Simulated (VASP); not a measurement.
# MgInCu4 (F-43m) in VASP: relaxation of the atoms with r2SCAN

Aim: the relaxation of the atoms of MgInCu4 with r2SCAN.

Everything below comes from runs of VASP 6.6.1. Logs are shortened: lines on timing, memory, paths and dates and some standing lists are left out, and cuts for length are marked.

## Step 1: The cell of the first run

The structure is cubic, space group F-43m (No. 216). The conventional cell has a = 6.893 Å, b = 6.893 Å, c = 6.893 Å, α = 90.00°, β = 90.00°, γ = 90.00°. Mg (site symmetry -43m) has 12 Cu at 2.86 Å and 4 In at 2.98 Å within 3.8 Å. Within 3.8 Å of In (site symmetry -43m) lie 12 Cu at 2.86 Å and 4 Mg at 2.98 Å. Cu (site symmetry 3m) has 6 Cu at 2.43 to 2.44 Å and 3 Mg at 2.86 Å and 3 In at 2.86 Å within 3.2 Å.

## Step 2: Relaxation of the atoms, r2SCAN

POSCAR

```
MgInCu4
1.0
    0.0000000000      3.4465983900      3.4465983900
    3.4465983900      0.0000000000      3.4465983900
    3.4465983900      3.4465983900      0.0000000000
Mg In Cu
1 1 4
Direct
    0.0000000000      0.0000000000      0.0000000000
    0.2500000000      0.2500000000      0.2500000000
    0.6252178000      0.6252178000      0.6252178000
    0.1243466000      0.6252178000      0.6252178000
    0.6252178000      0.6252178000      0.1243466000
    0.6252178000      0.1243466000      0.6252178000
```

INCAR.step1

```
PREC     = Accurate       # precision mode
ENCUT    = 520            # plane-wave cutoff, eV
ISMEAR   = -1             # smearing method
SIGMA    = 0.1            # smearing width, eV
LREAL    = False          # projectors in reciprocal space
LASPH    = True           # aspherical terms in the spheres
NELM     = 60             # most SCF steps
GGA      = PE             # functional
ALGO     = Normal         # electronic algorithm
EDIFF    = 1E-4           # SCF threshold, eV
LWAVE    = True           # write WAVECAR
LCHARG   = False          # write CHGCAR
KPAR     = 4
```

INCAR.step2

```
PREC     = Accurate       # precision mode
ENCUT    = 520            # plane-wave cutoff, eV
EDIFF    = 1E-6           # SCF threshold, eV
ISMEAR   = -1             # smearing method
SIGMA    = 0.1            # smearing width, eV
LREAL    = False          # projectors in reciprocal space
LASPH    = True           # aspherical terms in the spheres
NELM     = 60             # most SCF steps
ALGO     = Normal         # electronic algorithm
ISIF     = 2              # what is computed and relaxed
LWAVE    = False          # write WAVECAR
LCHARG   = False          # write CHGCAR
METAGGA  = R2SCAN         # meta-GGA
LMIXTAU  = True         
IBRION   = 2              # ionic algorithm
NSW      = 50             # ionic steps
EDIFFG   = -0.01          # ionic threshold
ISTART   = 1            
KPAR     = 4
```

KPOINTS

```
Automatic mesh
0
Gamma
  8 8 8
```

Potentials or basis: VASP PAW PBE potentials, release 64 (Mg, In_d, Cu).

Started as:

```
cat potpaw_PBE.64/Mg/POTCAR potpaw_PBE.64/In_d/POTCAR potpaw_PBE.64/Cu/POTCAR > POTCAR
cp INCAR.step1 INCAR
mpirun -np 4 vasp_std > vasp.out
cp INCAR.step2 INCAR
mpirun -np 4 vasp_std > vasp.out
```

OUTCAR:

```text
PREC = Accurate
   ENCUT = 520
   EDIFF = 1E-6
   ISMEAR = -1
   LREAL = False
   LASPH = True
   NELM = 60
   ISIF = 2
   METAGGA = R2SCAN
   IBRION = 2
   NSW = 50
   EDIFFG = -0.01
   ISTART = 1

 ion  position               nearest neighbor table
   1  0.000  0.000  0.000-   4 2.86   5 2.86   6 2.86   3 2.86   3 2.86   3 2.86   6 2.86   5 2.86
                             4 2.86   5 2.86   6 2.86   4 2.86   2 2.98   2 2.98   2 2.98   2 2.98
   2  0.250  0.250  0.250-   4 2.86   5 2.86   5 2.86   6 2.86   4 2.86   6 2.86   3 2.86   3 2.86
                             3 2.86   4 2.86   5 2.86   6 2.86   1 2.98   1 2.98   1 2.98   1 2.98
   3  0.625  0.625  0.625-   4 2.43   5 2.43   6 2.43   5 2.44   6 2.44   4 2.44   1 2.86   1 2.86
                             1 2.86   2 2.86   2 2.86   2 2.86
   4  0.124  0.625  0.625-   3 2.43   5 2.43   6 2.43   3 2.44   5 2.44   6 2.44   1 2.86   1 2.86
                             1 2.86   2 2.86   2 2.86   2 2.86
   5  0.625  0.625  0.124-   3 2.43   4 2.43   6 2.43   3 2.44   6 2.44   4 2.44   1 2.86   1 2.86
                             1 2.86   2 2.86   2 2.86   2 2.86
   6  0.625  0.124  0.625-   3 2.43   4 2.43   5 2.43   5 2.44   3 2.44   4 2.44   1 2.86   1 2.86
                             1 2.86   2 2.86   2 2.86   2 2.86

  LATTYP: Found a face centered cubic cell.
 ALAT       =     6.8931967800

  Lattice vectors:

 A1 = (   0.0000000000,   3.4465983900,   3.4465983900)
 A2 = (   3.4465983900,   0.0000000000,   3.4465983900)
 A3 = (   3.4465983900,   3.4465983900,   0.0000000000)

Analysis of symmetry for initial positions (statically):
=====================================================================
 Subroutine PRICEL returns:
 Original cell was already a primitive cell.

 Routine SETGRP: Setting up the symmetry group for a
 face centered cubic supercell.

 Subroutine GETGRP returns: Found 24 space group operations
 (whereof 24 operations were pure point group operations)
 out of a pool of 48 trial point group operations.

The static configuration has the point symmetry T_d .

Analysis of symmetry for dynamics (positions and initial velocities):
=====================================================================
 Subroutine PRICEL returns:
 Original cell was already a primitive cell.

 Routine SETGRP: Setting up the symmetry group for a
 face centered cubic supercell.

[... 177 lines left out ...]
     0.000000000  3.446598390  3.446598390    -0.145070572  0.145070572  0.145070572
     3.446598390  0.000000000  3.446598390     0.145070572 -0.145070572  0.145070572
     3.446598390  3.446598390  0.000000000     0.145070572  0.145070572 -0.145070572

 POSITION                                       TOTAL-FORCE (eV/Angst)
 -----------------------------------------------------------------------------------
      0.00000      0.00000      0.00000        -0.000000     -0.000000     -0.000000
      1.72330      1.72330      1.72330        -0.000000     -0.000000     -0.000000
      4.30975      4.30975      4.30975         0.008855      0.008855      0.008855
      4.30975      2.58345      2.58345         0.008855     -0.008855     -0.008855
      2.58345      2.58345      4.30975        -0.008855     -0.008855      0.008855
      2.58345      4.30975      2.58345        -0.008855      0.008855     -0.008855
 -----------------------------------------------------------------------------------
    total drift:                               -0.000006     -0.000006     -0.000005

  FREE ENERGIE OF THE ION-ELECTRON SYSTEM (eV)
  ---------------------------------------------------
  free  energy   TOTEN  =       -70.7598323373 eV

  energy  without entropy=      -70.7022028081  energy(sigma->0) =      -70.73101757

--------------------------------------- Ionic step        2  -------------------------------------------

 number of electron      58.9999996 magnetization

 Free energy of the ion-electron system (eV)
  ---------------------------------------------------
  ext. energy  EPLUGINS =         0.00000000
  ---------------------------------------------------
  free energy    TOTEN  =       -70.75985230 eV

  energy without entropy =      -70.70220589  energy(sigma->0) =      -70.73102910

 E-fermi :   7.8117     XC(G=0): -12.9484

 val. band max:        7.7886418973   @ k =  -0.2500   0.1250   0.0000
 cond. band min:       7.8570769801   @ k =  -0.1250   0.1250   0.0000
 fundamental gap:      0.0684350828
 Fermi energy:         7.8117167060

 k-point     1 :       0.0000    0.0000    0.0000
  band No.  band energies     occupation
      1      -7.2074      2.00000
      2      -7.2074      2.00000
      3      -7.2074      2.00000
      4      -7.1877      2.00000
      5      -7.1877      2.00000
      6      -2.5148      2.00000
[... 901 lines left out ...]
     34      12.2906      0.00000
     35      13.4506      0.00000

 [... further k-points ...]

------------------------ aborting loop because EDIFF is reached ----------------------------------------

  FORCE on cell =-STRESS in cart. coord.  units (eV):
  Direction    XX          YY          ZZ          XY          YZ          ZX
  --------------------------------------------------------------------------------------
  -------------------------------------------------------------------------------------
  Total        2.6767871      2.6767871      2.6767871      0.0000000     -0.0000000      0.0000000
  in kB       52.3748001     52.3748001     52.3748001      0.0000000     -0.0000000      0.0000000
  external PRESSURE =      52.3748001 kB  Pullay stress =       0.0000000 kB

 VOLUME and BASIS-vectors are now :
 -----------------------------------------------------------------------------
  energy-cutoff  :      520.00
  volume of cell :       81.88
      direct lattice vectors                 reciprocal lattice vectors
     0.000000000  3.446598390  3.446598390    -0.145070572  0.145070572  0.145070572
     3.446598390  0.000000000  3.446598390     0.145070572 -0.145070572  0.145070572
     3.446598390  3.446598390  0.000000000     0.145070572  0.145070572 -0.145070572

 POSITION                                       TOTAL-FORCE (eV/Angst)
 -----------------------------------------------------------------------------------
      3.44660      3.44660      6.89320         0.000000      0.000000      0.000000
      1.72330      1.72330      1.72330         0.000000      0.000000      0.000000
      4.31018      4.31018      4.31018         0.002043      0.002043      0.002043
      4.31018      2.58302      2.58302         0.002043     -0.002043     -0.002043
      2.58302      2.58302      4.31018        -0.002043     -0.002043      0.002043
      2.58302      4.31018      2.58302        -0.002043      0.002043     -0.002043
 -----------------------------------------------------------------------------------
    total drift:                               -0.000006     -0.000006     -0.000006

  FREE ENERGIE OF THE ION-ELECTRON SYSTEM (eV)
  ---------------------------------------------------
  free  energy   TOTEN  =       -70.7598522992 eV

  energy  without entropy=      -70.7022058908  energy(sigma->0) =      -70.73102910

 reached required accuracy - stopping structural energy minimisation
```

OSZICAR.step1:

```text
N       E                     dE             d eps       ncg     rms          rms(c)
DAV:   1     0.518046246749E+03    0.51805E+03   -0.26623E+04  2070   0.270E+03
DAV:   2     0.342687968226E+02   -0.48378E+03   -0.47554E+03  2030   0.496E+02
DAV:   3    -0.218950356043E+02   -0.56164E+02   -0.54443E+02  2075   0.218E+02
DAV:   4    -0.239065891772E+02   -0.20116E+01   -0.19979E+01  2562   0.527E+01
DAV:   5    -0.239688827771E+02   -0.62294E-01   -0.62277E-01  3067   0.833E+00    0.191E+01
DAV:   6    -0.233795492586E+02    0.58933E+00   -0.73428E+01  2464   0.153E+02    0.121E+01
DAV:   7    -0.195480533955E+02    0.38315E+01   -0.16345E+01  2422   0.780E+01    0.299E+00
DAV:   8    -0.196741324174E+02   -0.12608E+00   -0.25836E+00  3170   0.216E+01    0.325E+00
DAV:   9    -0.194954737843E+02    0.17866E+00   -0.90567E-01  2732   0.171E+01    0.104E+00
DAV:  10    -0.194996684467E+02   -0.41947E-02   -0.39970E-02  2761   0.259E+00    0.960E-01
DAV:  11    -0.194981681632E+02    0.15003E-02   -0.79177E-03  2559   0.140E+00    0.144E-01
DAV:  12    -0.194980708832E+02    0.97280E-04   -0.45721E-03  2481   0.118E+00    0.259E-01
DAV:  13    -0.194979015128E+02    0.16937E-03   -0.13122E-04  1304   0.176E-01    0.199E-01
DAV:  14    -0.194976178093E+02    0.28370E-03   -0.41597E-04  2296   0.278E-01    0.647E-02
DAV:  15    -0.194975566536E+02    0.61156E-04   -0.25932E-04  1389   0.211E-01
   1 F= -.19497557E+02 E0= -.19467021E+02  d E =-.610705E-01
```

Run time: 67 s. Hardware: 4 MPI ranks of Intel Xeon 6975P-C (Granite Rapids), shared host; peak memory 0.27 GiB.

What came out:

```yaml
Free_energy: -70.7599 eV
Energy_gained_by_relaxing: 0.0 meV/atom
Ionic_steps: 2
Pressure_after_relaxing: 5.2 GPa
Largest_force_after_relaxing: 0.004 eV/Å
Band_gap_on_the_k_mesh: zero (an odd number of electrons rules out a gap without spin polarisation)
```

Forces on the atoms (eV/Å):
```
Mg   0.000  0.000  0.000
In   0.000  0.000  0.000
Cu   0.002  0.002  0.002
Cu   0.002 -0.002 -0.002
Cu  -0.002 -0.002  0.002
Cu  -0.002  0.002 -0.002
```

Final structure:
```
CELL_PARAMETERS angstrom
0.00000 3.44660 3.44660
3.44660 0.00000 3.44660
3.44660 3.44660 0.00000
ATOMIC_POSITIONS crystal
Mg 0.00000 0.00000 0.00000
In 0.25000 0.25000 0.25000
Cu 0.62528 0.62528 0.62528
Cu 0.12416 0.62528 0.62528
Cu 0.62528 0.62528 0.12416
Cu 0.62528 0.12416 0.62528
```

Caveat: the PAW data sets were made with another functional, which shifts forces and pressure a little; spin-orbit coupling is left out, which moves the levels of the heavy elements.
